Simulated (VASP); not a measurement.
# LaBr3 (P6_3/m) in VASP: notebook

The runs below take LaBr3 through single point, with LDA.

All numbers are computed with VASP 6.6.1; they aren't measurements. Logs are shortened: lines on timing, memory, paths and dates and some standing lists are left out, and cuts for length are marked.

**1. The cell of the first run**

The structure is hexagonal, space group P6_3/m (No. 176). Conventional cell: a = 7.746 Å, b = 7.746 Å, c = 4.388 Å, α = 90.00°, β = 90.00°, γ = 120.00°. La (site symmetry -6) has 9 Br at 3.05 to 3.09 Å within 4.0 Å. Within 4.0 Å of Br (site symmetry m) lie 3 La at 3.05 to 3.09 Å and 8 Br at 3.43 to 3.66 Å.

**2. Single point, LDA (volume changed by -8%)**

Contents of INCAR:

```
SYSTEM = LaBr3
PREC     = Accurate       ! precision mode
ENCUT    = 520            ! plane-wave cutoff, eV
EDIFF    = 1E-6           ! SCF threshold, eV
ISMEAR   = 0              ! smearing method
SIGMA    = 0.01           ! smearing width, eV
LREAL    = .FALSE.        ! projectors in reciprocal space
LASPH    = .TRUE.         ! aspherical terms in the spheres
NELM     = 80             ! most SCF steps
ALGO     = Normal         ! electronic algorithm
ISIF     = 2              ! what is computed and relaxed
LWAVE    = .FALSE.        ! write WAVECAR
LCHARG   = .TRUE.         ! write CHGCAR
GGA      = CA             ! functional
LELF     = .TRUE.         ! ELF
LVHAR    = .TRUE.       
NBANDS   = 42             ! bands
LUSENCCL = .FALSE.
```

Contents of KPOINTS:

```
regular mesh
0
G
  2 2 3
  0 0 0
```

Contents of POSCAR:

```
LaBr3
1.0
    7.7464754831      0.0000000000      0.0000000000
   -3.8732377415      6.7086445582      0.0000000000
    0.0000000000      0.0000000000      4.3882235250
La Br
2 6
Direct
    0.3333333333      0.6666666667      0.2500000000
    0.6666666667      0.3333333333      0.7500000000
    0.3751551616      0.2907974723      0.2500000000
    0.0843576893      0.3751551616      0.7500000000
    0.7092025277      0.0843576893      0.2500000000
    0.6248448384      0.7092025277      0.7500000000
    0.9156423107      0.6248448384      0.2500000000
    0.2907974723      0.9156423107      0.7500000000
```

Potentials or basis: VASP PAW LDA potentials, release 64 (La, Br).

Started as:

```
cat potpaw_LDA.64/La/POTCAR potpaw_LDA.64/Br/POTCAR > POTCAR
mpirun -np 1 vasp_std > vasp.out
```

OUTCAR:

```text
SYSTEM = LaBr3
   PREC = Accurate
   ENCUT = 520
   EDIFF = 1E-6
   ISMEAR = 0
   LREAL = .FALSE.
   LASPH = .TRUE.
   NELM = 80
   ISIF = 2
   GGA = CA

 ion  position               nearest neighbor table
   1  0.333  0.667  0.250-   8 3.05   8 3.05   4 3.05   4 3.05   6 3.05   6 3.05   7 3.09   5 3.09
                             3 3.09
   2  0.667  0.333  0.750-   5 3.05   5 3.05   7 3.05   7 3.05   3 3.05   3 3.05   4 3.09   8 3.09
                             6 3.09
   3  0.375  0.291  0.250-   2 3.05   2 3.05   1 3.09
   4  0.084  0.375  0.750-   1 3.05   1 3.05   2 3.09
   5  0.709  0.084  0.250-   2 3.05   2 3.05   1 3.09
   6  0.625  0.709  0.750-   1 3.05   1 3.05   2 3.09
   7  0.916  0.625  0.250-   2 3.05   2 3.05   1 3.09
   8  0.291  0.916  0.750-   1 3.05   1 3.05   2 3.09

  LATTYP: Found a hexagonal cell.
 ALAT       =     7.7464754831
 C/A-ratio  =     0.5664800120

  Lattice vectors:

 A1 = (   7.7464754831,   0.0000000000,   0.0000000000)
 A2 = (  -3.8732377415,   6.7086445582,   0.0000000000)
 A3 = (   0.0000000000,   0.0000000000,   4.3882235250)

Analysis of symmetry for initial positions (statically):
=====================================================================
 Subroutine PRICEL returns:
 Original cell was already a primitive cell.

 Routine SETGRP: Setting up the symmetry group for a
 hexagonal supercell.

 Subroutine GETGRP returns: Found 12 space group operations
 (whereof  6 operations were pure point group operations)
 out of a pool of 24 trial point group operations.

The static configuration has the point symmetry S_6 .
 The point group associated with its full space group is C_6h.

Analysis of symmetry for dynamics (positions and initial velocities):
=====================================================================
 Subroutine PRICEL returns:
 Original cell was already a primitive cell.

 Routine SETGRP: Setting up the symmetry group for a
 hexagonal supercell.

 Subroutine GETGRP returns: Found 12 space group operations
 (whereof  6 operations were pure point group operations)
 out of a pool of 24 trial point group operations.

The dynamic configuration has the point symmetry S_6 .
 The point group associated with its full space group is C_6h.

 Subroutine INISYM returns: Found 12 space group operations
[... 89 lines left out ...]
   LREAL  =      F    real-space projection
   EDIFFG = 0.1E-04   stopping-criterion for IOM
   NSW    =      0    number of steps for IOM
   IBRION =     -1    ionic relax: 0-MD 1-quasi-New 2-CG
   NFREE  =      0    steps in history (QN), initial steepest desc. (CG)
   ISIF   =      2    stress and relaxation
   ISYM   =      2    0-nonsym 1-usesym 2-fastsym
   POTIM  = 0.5000    time-step for ionic-motion
   TEBEG  =    0.0;   TEEND  =   0.0 temperature during run
   PSTRESS=    0.0 pullay stress
   NELECT =      64.0000    total number of electrons
   NUPDOWN=      -1.0000    fix difference up-down
   EMIN   =  10.00;   EMAX   =-10.00  energy-range for DOS
   EFERMI =   0.00;   METHOD = LEGACY
   ISMEAR =     0;   SIGMA  =   0.01  broadening in eV -4-tet -1-fermi 0-gaus
   EFERMI_NEDOS =   21; number of points for ismear=-14 and -15
   IALGO  =     38    algorithm
   IMIX   =      4    mixing-type and parameters
     AMIX     =   0.40;   BMIX     =  1.00
     AMIX_MAG =   1.60;   BMIX_MAG =  1.00
  volume/ion in A,a.u.               =      28.51       192.37
  Fermi-wavevector in a.u.,A,eV,Ry     =   1.071829  2.025464 15.630616  1.148818
  Thomas-Fermi vector in A             =   2.207581
   LORBIT       =      0    0 simple, 1 ext, 2 COOP (PROOUT), +10 PAW based schemes
   GGA     = CA    functional components
   LHFCALC =     F    Hartree Fock is set to
   AEXX    =    0.0000 exact exchange contribution
   IVDW    =     0    specifies the selected vdW correction
   LEPSILON=     F    determine dielectric tensor
   LRPA    =     F    only Hartree local field effects (RPA)
 non-spin polarized calculation
 Gauss-broadening in eV      SIGMA  =   0.01
  energy-cutoff  :      520.00
  volume of cell :      228.05
 maximum number of plane-waves:      6144
 NGX is ok and might be reduce to    60
   NGX = 29   NGY = 29   NGZ = 17

 number of electron      64.0000002 magnetization

 Free energy of the ion-electron system (eV)
  ---------------------------------------------------
  ext. energy  EPLUGINS =         0.00000000
  ---------------------------------------------------
  free energy    TOTEN  =       -40.31598233 eV

  energy without entropy =      -40.31598233  energy(sigma->0) =      -40.31598233

 E-fermi :   2.9637     XC(G=0):  -9.4669

 val. band max:        2.8527871698   @ k =   0.0000   0.0000   0.0000
 cond. band min:       5.8511633215   @ k =   0.0000   0.0000   0.0000
 fundamental gap:      2.9983761517
 Fermi energy:         2.9636852684

 k-point     1 :       0.0000    0.0000    0.0000
  band No.  band energies     occupation
      1     -28.3375      2.00000
      2     -28.3270      2.00000
      3     -12.6665      2.00000
      4     -12.6665      2.00000
      5     -12.3599      2.00000
      6     -12.3599      2.00000
[... 169 lines left out ...]
     41       6.2002      0.00000
     42       6.2361      0.00000

------------------------ aborting loop because EDIFF is reached ----------------------------------------

  FORCE on cell =-STRESS in cart. coord.  units (eV):
  Direction    XX          YY          ZZ          XY          YZ          ZX
  --------------------------------------------------------------------------------------
  -------------------------------------------------------------------------------------
  Total        0.0053400      0.0053400      0.4792847      0.0000000     -0.0000000     -0.0000000
  in kB        0.0375164      0.0375164      3.3672589      0.0000002     -0.0000000     -0.0000000
  external PRESSURE =       1.1474305 kB  Pullay stress =       0.0000000 kB

 VOLUME and BASIS-vectors are now :
 -----------------------------------------------------------------------------
  energy-cutoff  :      520.00
  volume of cell :      228.05
      direct lattice vectors                 reciprocal lattice vectors
     7.746475483  0.000000000  0.000000000     0.129090966  0.074530704 -0.000000000
    -3.873237742  6.708644558  0.000000000     0.000000000  0.149061407  0.000000000
     0.000000000  0.000000000  4.388223525     0.000000000 -0.000000000  0.227882649

 POSITION                                       TOTAL-FORCE (eV/Angst)
 -----------------------------------------------------------------------------------
     -0.00000      4.47243      1.09706        -0.000000     -0.000000     -0.000000
      3.87324      2.23621      3.29117        -0.000000     -0.000000     -0.000000
      1.77980      1.95086      1.09706         0.126757      0.145335      0.000000
     -0.79959      2.51678      3.29117        -0.062486      0.182442     -0.000000
      5.16708      0.56593      1.09706        -0.189242      0.037107     -0.000000
      2.09344      4.75779      3.29117        -0.126757     -0.145335     -0.000000
      4.67283      4.19186      1.09706         0.062486     -0.182442      0.000000
     -1.29384      6.14272      3.29117         0.189242     -0.037107     -0.000000
 -----------------------------------------------------------------------------------
    total drift:                               -0.000001      0.000000     -0.000000

  FREE ENERGIE OF THE ION-ELECTRON SYSTEM (eV)
  ---------------------------------------------------
  free  energy   TOTEN  =       -40.3159823255 eV

  energy  without entropy=      -40.3159823255  energy(sigma->0) =      -40.31598233
```

stdout:

```text
Offloading initialized ...    1 GPUs detected
 POSCAR found type information on POSCAR LaBr
 POSCAR found :  2 types and       8 ions
 scaLAPACK will be used selectively (only on CPU)
 LDA part: xc-table for (Slater(with rela. corr.)+CA(PZ))
 , standard interpolation
 POSCAR, INCAR and KPOINTS ok, starting setup
 FFT: planning ... GRIDC
 FFT: planning ... GRID_SOFT
 FFT: planning ... GRID
 WAVECAR not read
 entering main loop
```

It took 27 s on 1 × NVIDIA H100 80GB with 1 thread of AMD EPYC 7R13 (Zen 3), shared host; peak memory 1.4 GiB.

Results:

- Free energy: -40.3160 eV
- Pressure: 0.1 GPa
- Largest force: 0.193 eV/Å
- Band gap on the k mesh: 3.00 eV, direct

Forces on the atoms (eV/Å):
```
La   0.000  0.000  0.000
La   0.000  0.000  0.000
Br   0.127  0.145  0.000
Br  -0.062  0.182  0.000
Br  -0.189  0.037  0.000
Br  -0.127 -0.145  0.000
Br   0.062 -0.182  0.000
Br   0.189 -0.037  0.000
```

Levels at points of the mesh, in eV from the valence-band top:
```csv
k point,band 30,band 31,band 32,band 33,band 34,band 35
"(0.00, 0.00, 0.00)",-0.02,-0.02,0.00,3.00,3.20,3.21
"(0.50, 0.00, 0.00)",-0.60,-0.43,-0.11,3.16,3.17,3.20
```

Caveat: the k points lie up to 0.48 Å⁻¹ apart; the cell differs from its parent crystal (volume changed by -8%); spin-orbit coupling is left out, which moves the levels of the heavy elements. A k mesh can miss the band edges.

**3. Single point, LDA**

This run uses another cell than the first one, of 30.98 Å³/atom, 1.087 times its volume.

Contents of INCAR:

```
SYSTEM = LaBr3
ALGO = Normal
EDIFF = 1E-6
ENCUT = 520
GGA = CA
ISIF = 2
ISMEAR = 0
LASPH = .TRUE.
LCHARG = .FALSE.
LREAL = .FALSE.
LUSENCCL = .FALSE.
LWAVE = .FALSE.
NBANDS = 42
NELM = 80
PREC = Accurate
SIGMA = 0.01
```

Contents of KPOINTS:

```
k-points
0
G
  2 2 3
  0 0 0
```

Contents of POSCAR:

```
LaBr3
1.0
    7.9648000000      0.0000000000      0.0000000000
   -3.9824000000      6.8977191361      0.0000000000
    0.0000000000      0.0000000000      4.5119000000
La Br
2 6
Direct
    0.3333333333      0.6666666667      0.2500000000
    0.6666666667      0.3333333333      0.7500000000
    0.3850600000      0.2987800000      0.2500000000
    0.0862800000      0.3850600000      0.7500000000
    0.7012200000      0.0862800000      0.2500000000
    0.6149400000      0.7012200000      0.7500000000
    0.9137200000      0.6149400000      0.2500000000
    0.2987800000      0.9137200000      0.7500000000
```

Potentials or basis: VASP PAW LDA potentials, release 64 (La, Br).

Started as:

```
cat potpaw_LDA.64/La/POTCAR potpaw_LDA.64/Br/POTCAR > POTCAR
mpirun -np 1 vasp_std > vasp.out
```

OUTCAR:

```text
SYSTEM = LaBr3
   EDIFF = 1E-6
   ENCUT = 520
   GGA = CA
   ISIF = 2
   ISMEAR = 0
   LASPH = .TRUE.
   LREAL = .FALSE.
   NELM = 80
   PREC = Accurate

 ion  position               nearest neighbor table
   1  0.333  0.667  0.250-   8 3.09   8 3.09   4 3.09   4 3.09   6 3.09   6 3.09   7 3.16   5 3.16
                             3 3.16
   2  0.667  0.333  0.750-   5 3.09   5 3.09   7 3.09   7 3.09   3 3.09   3 3.09   4 3.16   8 3.16
                             6 3.16
   3  0.385  0.299  0.250-   2 3.09   2 3.09   1 3.16
   4  0.086  0.385  0.750-   1 3.09   1 3.09   2 3.16
   5  0.701  0.086  0.250-   2 3.09   2 3.09   1 3.16
   6  0.615  0.701  0.750-   1 3.09   1 3.09   2 3.16
   7  0.914  0.615  0.250-   2 3.09   2 3.09   1 3.16
   8  0.299  0.914  0.750-   1 3.09   1 3.09   2 3.16

  LATTYP: Found a hexagonal cell.
 ALAT       =     7.9648000000
 C/A-ratio  =     0.5664800121

  Lattice vectors:

 A1 = (   7.9648000000,   0.0000000000,   0.0000000000)
 A2 = (  -3.9824000000,   6.8977191361,   0.0000000000)
 A3 = (   0.0000000000,   0.0000000000,   4.5119000000)

[... 172 lines left out ...]
 fundamental gap:      2.9542986983
 Fermi energy:         2.0742710402

 k-point     1 :       0.0000    0.0000    0.0000
  band No.  band energies     occupation
      1     -29.3372      2.00000
      2     -29.3306      2.00000
      3     -13.4573      2.00000
      4     -13.4573      2.00000
      5     -13.2088      2.00000
      6     -13.2088      2.00000
[... 169 lines left out ...]
     41       5.1558      0.00000
     42       5.1872      0.00000

------------------------ aborting loop because EDIFF is reached ----------------------------------------

  FORCE on cell =-STRESS in cart. coord.  units (eV):
  Direction    XX          YY          ZZ          XY          YZ          ZX
  --------------------------------------------------------------------------------------
  -------------------------------------------------------------------------------------
  Total       -3.9973247     -3.9973247     -4.7016567      0.0000000     -0.0000000     -0.0000000
  in kB      -25.8368855    -25.8368855    -30.3893665      0.0000000     -0.0000000     -0.0000000
  external PRESSURE =     -27.3543792 kB  Pullay stress =       0.0000000 kB

 VOLUME and BASIS-vectors are now :
 -----------------------------------------------------------------------------
  energy-cutoff  :      520.00
  volume of cell :      247.88
      direct lattice vectors                 reciprocal lattice vectors
     7.964800000  0.000000000  0.000000000     0.125552431  0.072487730 -0.000000000
    -3.982400000  6.897719136  0.000000000     0.000000000  0.144975459  0.000000000
     0.000000000  0.000000000  4.511900000     0.000000000 -0.000000000  0.221636118

 POSITION                                       TOTAL-FORCE (eV/Angst)
 -----------------------------------------------------------------------------------
     -0.00000      4.59848      1.12797        -0.000000     -0.000000     -0.000000
      3.98240      2.29924      3.38392        -0.000000     -0.000000     -0.000000
      1.87706      2.06090      1.12797         0.125722      0.150201      0.000000
     -0.84626      2.65604      3.38392        -0.067217      0.183979     -0.000000
      5.24148      0.59514      1.12797        -0.192939      0.033778     -0.000000
      2.10534      4.83682      3.38392        -0.125722     -0.150201      0.000000
      4.82866      4.24168      1.12797         0.067217     -0.183979      0.000000
     -1.25908      6.30258      3.38392         0.192939     -0.033778     -0.000000
 -----------------------------------------------------------------------------------
    total drift:                                0.000000     -0.000000      0.000000

  FREE ENERGIE OF THE ION-ELECTRON SYSTEM (eV)
  ---------------------------------------------------
  free  energy   TOTEN  =       -40.2222332954 eV

  energy  without entropy=      -40.2222332954  energy(sigma->0) =      -40.22223330
```

OSZICAR:

```text
N       E                     dE             d eps       ncg     rms          rms(c)
DAV:   1     0.722440118632E+03    0.72244E+03   -0.24389E+04   336   0.177E+03
DAV:   2     0.158248952145E+03   -0.56419E+03   -0.51769E+03   390   0.359E+02
DAV:   3    -0.713512585919E+01   -0.16538E+03   -0.15325E+03   462   0.194E+02
DAV:   4    -0.386200623344E+02   -0.31485E+02   -0.30668E+02   554   0.805E+01
DAV:   5    -0.403718454577E+02   -0.17518E+01   -0.17485E+01   574   0.185E+01    0.715E+00
DAV:   6    -0.402718060472E+02    0.10004E+00   -0.24632E+00   584   0.631E+00    0.378E+00
DAV:   7    -0.402221974764E+02    0.49609E-01   -0.44291E-01   592   0.303E+00    0.124E+00
DAV:   8    -0.402224196520E+02   -0.22218E-03   -0.29805E-02   632   0.121E+00    0.324E-01
DAV:   9    -0.402222260829E+02    0.19357E-03   -0.18757E-03   648   0.261E-01    0.136E-01
DAV:  10    -0.402222162368E+02    0.98461E-05   -0.10175E-03   592   0.142E-01    0.329E-02
DAV:  11    -0.402222237154E+02   -0.74786E-05   -0.16847E-04   536   0.690E-02    0.194E-02
DAV:  12    -0.402222279570E+02   -0.42415E-05   -0.11464E-05   600   0.198E-02    0.743E-03
DAV:  13    -0.402222329699E+02   -0.50130E-05   -0.48001E-06   392   0.105E-02    0.410E-03
DAV:  14    -0.402222332954E+02   -0.32547E-06   -0.82690E-07   288   0.772E-03
   1 F= -.40222233E+02 E0= -.40222233E+02  d E =-.446514E-17
```

Wall time 17 s (1 × NVIDIA H100 80GB with 1 thread of AMD EPYC 7R13 (Zen 3), shared host); peak memory 1.4 GiB.

Results:

- Free energy: -40.2222 eV
- Pressure: -2.7 GPa
- Largest force: 0.196 eV/Å
- Band gap on the k mesh: 2.95 eV, indirect (least direct gap 2.98 eV)

Forces in eV/Å, atoms in the order of the input:
```
La   0.000  0.000  0.000
La   0.000  0.000  0.000
Br   0.126  0.150  0.000
Br  -0.067  0.184  0.000
Br  -0.193  0.034  0.000
Br  -0.126 -0.150  0.000
Br   0.067 -0.184  0.000
Br   0.193 -0.034  0.000
```

Stress tensor (GPa, compression positive):
```
-2.58  0.00  0.00
 0.00 -2.58  0.00
 0.00  0.00 -3.04
```

Caveat: the k points lie up to 0.46 Å⁻¹ apart; spin-orbit coupling is left out, which moves the levels of the heavy elements. A k mesh can miss the band edges.
